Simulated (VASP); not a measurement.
# Be5Co (F-43m) in VASP: notebook, part 2 of 2

VASP 6.6.1.

### 4 Single point, PBEsol, collinear spin, typed start

Input file INCAR:

```
SYSTEM = Be5Co
PREC = Accurate ; ENCUT = 520
EDIFF = 1E-6 ; ISMEAR = -1
SIGMA = 0.1 ; LREAL = .FALSE.
LASPH = .TRUE. ; NELM = 150
ALGO = Normal ; ISIF = 2
LWAVE = .FALSE. ; LCHARG = .FALSE.
ISPIN = 2 ; MAGMOM = 0 0 0 0 0 2.5
LORBIT = 11 ; LMAXMIX = 4
GGA = PS ; NBANDS = 22
```

Input file KPOINTS:

```
regular mesh
0
G
  8 8 8
  0 0 0
```

Input file POSCAR:

```
Be5Co
1.0
    0.0000000000      2.8839260000      2.8839260000
    2.8839260000      0.0000000000      2.8839260000
    2.8839260000      2.8839260000      0.0000000000
Be Co
5 1
Direct
    0.2500000000      0.2500000000      0.2500000000
    0.6255730000      0.6255730000      0.1232820000
    0.6255730000      0.1232820000      0.6255730000
    0.1232820000      0.6255730000      0.6255730000
    0.6255730000      0.6255730000      0.6255730000
    0.0000000000      0.0000000000      0.0000000000
```

Potentials or basis: VASP PAW PBE potentials, release 64 (Be, Co).

Started as:

```
$ cat potpaw_PBE.64/Be/POTCAR potpaw_PBE.64/Co/POTCAR > POTCAR
$ mpirun -np 1 vasp_std > vasp.out
```

OUTCAR:

```text
SYSTEM = Be5Co
   PREC = Accurate
   ENCUT = 520
   EDIFF = 1E-6
   ISMEAR = -1
   LREAL = .FALSE.
   LASPH = .TRUE.
   NELM = 150
   ISIF = 2
   ISPIN = 2
   LORBIT = 11
   GGA = PS

 ion  position               nearest neighbor table
   1  0.250  0.250  0.250-   6 2.50   6 2.50   6 2.50   6 2.50
   2  0.626  0.626  0.123-   3 2.03   4 2.03   5 2.03   5 2.05   3 2.05   4 2.05   6 2.39   6 2.39
                             6 2.39
   3  0.626  0.123  0.626-   2 2.03   4 2.03   5 2.03   2 2.05   5 2.05   4 2.05   6 2.39   6 2.39
                             6 2.39
   4  0.123  0.626  0.626-   2 2.03   3 2.03   5 2.03   5 2.05   2 2.05   3 2.05   6 2.39   6 2.39
                             6 2.39
   5  0.626  0.626  0.626-   2 2.03   3 2.03   4 2.03   2 2.05   3 2.05   4 2.05   6 2.39   6 2.39
                             6 2.39
   6  0.000  0.000  0.000-   2 2.39   3 2.39   4 2.39   5 2.39   5 2.39   5 2.39   3 2.39   4 2.39
                             2 2.39   2 2.39   4 2.39   3 2.39   1 2.50   1 2.50   1 2.50   1 2.50

  LATTYP: Found a face centered cubic cell.
 ALAT       =     5.7678520000

  Lattice vectors:

 A1 = (   0.0000000000,   2.8839260000,   2.8839260000)
 A2 = (   2.8839260000,   0.0000000000,   2.8839260000)
 A3 = (   2.8839260000,   2.8839260000,   0.0000000000)

Analysis of symmetry for initial positions (statically):
=====================================================================
 Subroutine PRICEL returns:
 Original cell was already a primitive cell.

 Routine SETGRP: Setting up the symmetry group for a
 face centered cubic supercell.

 Subroutine GETGRP returns: Found 24 space group operations
 (whereof 24 operations were pure point group operations)
 out of a pool of 48 trial point group operations.

The static configuration has the point symmetry T_d .

Analysis of symmetry for dynamics (positions and initial velocities):
=====================================================================
 Subroutine PRICEL returns:
 Original cell was already a primitive cell.

 Routine SETGRP: Setting up the symmetry group for a
[... 190 lines left out ...]
      4       4.0198      1.00000
      5       4.0198      1.00000
      6       5.2012      1.00000
[... 565 lines left out ...]
     20      19.9947      0.00000
     21      20.7036      0.00000

 [... further k-points ...]

 spin component 2

 k-point     1 :       0.0000    0.0000    0.0000
  band No.  band energies     occupation
      1      -3.0145      1.00000
      2       3.9165      1.00000
      3       4.0200      1.00000
      4       4.0200      1.00000
      5       4.0200      1.00000
      6       5.2016      1.00000
[... 565 lines left out ...]
     20      19.9947      0.00000
     21      20.7036      0.00000

 [... further k-points ...]

 [bands above 21 left out]

------------------------ aborting loop because EDIFF is reached ----------------------------------------

  FORCE on cell =-STRESS in cart. coord.  units (eV):
  Direction    XX          YY          ZZ          XY          YZ          ZX
  --------------------------------------------------------------------------------------
  -------------------------------------------------------------------------------------
  Total       -0.3729688     -0.3729688     -0.3729688     -0.0000000      0.0000000      0.0000000
  in kB      -12.4566366    -12.4566366    -12.4566366     -0.0000000      0.0000000      0.0000000
  external PRESSURE =     -12.4566366 kB  Pullay stress =       0.0000000 kB

 VOLUME and BASIS-vectors are now :
 -----------------------------------------------------------------------------
  energy-cutoff  :      520.00
  volume of cell :       47.97
      direct lattice vectors                 reciprocal lattice vectors
     0.000000000  2.883926000  2.883926000    -0.173374768  0.173374768  0.173374768
     2.883926000  0.000000000  2.883926000     0.173374768 -0.173374768  0.173374768
     2.883926000  2.883926000  0.000000000     0.173374768  0.173374768 -0.173374768

 POSITION                                       TOTAL-FORCE (eV/Angst)
 -----------------------------------------------------------------------------------
      1.44196      1.44196      1.44196        -0.000000     -0.000000     -0.000000
      2.15964      2.15964      3.60821        -0.009112     -0.009112      0.009112
      2.15964      3.60821      2.15964        -0.009112      0.009112     -0.009112
      3.60821      2.15964      2.15964         0.009112     -0.009112     -0.009112
      3.60821      3.60821      3.60821         0.009112      0.009112      0.009112
      0.00000      0.00000      0.00000        -0.000000     -0.000000     -0.000000
 -----------------------------------------------------------------------------------
    total drift:                                0.000111      0.000111      0.000111

  FREE ENERGIE OF THE ION-ELECTRON SYSTEM (eV)
  ---------------------------------------------------
  free  energy   TOTEN  =       -28.9233132206 eV

  energy  without entropy=      -28.8397323514  energy(sigma->0) =      -28.88152279

 total charge

# of ion       s       p       d       tot
------------------------------------------
    1        0.356   0.630   0.000   0.986
    2        0.460   0.854   0.000   1.315
    3        0.460   0.854   0.000   1.315
    4        0.460   0.854   0.000   1.315
    5        0.460   0.854   0.000   1.315
    6        0.443   0.558   7.396   8.398
--------------------------------------------------
tot          2.641   4.605   7.396  14.642

 magnetization (x)

# of ion       s       p       d       tot
------------------------------------------
    1       -0.000  -0.000   0.000  -0.000
    2       -0.000  -0.000   0.000  -0.000
    3       -0.000  -0.000   0.000  -0.000
    4       -0.000  -0.000   0.000  -0.000
    5       -0.000  -0.000   0.000  -0.000
    6        0.000   0.000   0.000   0.000
--------------------------------------------------
tot         -0.000  -0.000   0.000   0.000
```

It took 1.8 min on 1 thread of AMD EPYC 7R43 (Zen 3), shared host; peak memory 0.17 GiB.

What came out:

```yaml
Free_energy: -28.9233 eV
Pressure: -1.2 GPa
Largest_force: 0.016 eV/Å
Band_gap_on_the_k_mesh: none (metal or under the smearing width)
Net_moment: 0.00 μB per cell
Valence_electrons_inside_the_program's_atomic_spheres: Be 0.99, 1.31; Co 8.40
```

Forces in eV/Å, atoms in the order of the input:
```
Be   0.000  0.000  0.000
Be  -0.009 -0.009  0.009
Be  -0.009  0.009 -0.009
Be   0.009 -0.009 -0.009
Be   0.009  0.009  0.009
Co   0.000  0.000  0.000
```

Caveat: the starting moments collapsed, and a magnetic state may lie lower; the PAW data sets were made with another functional, which shifts forces and pressure a little.
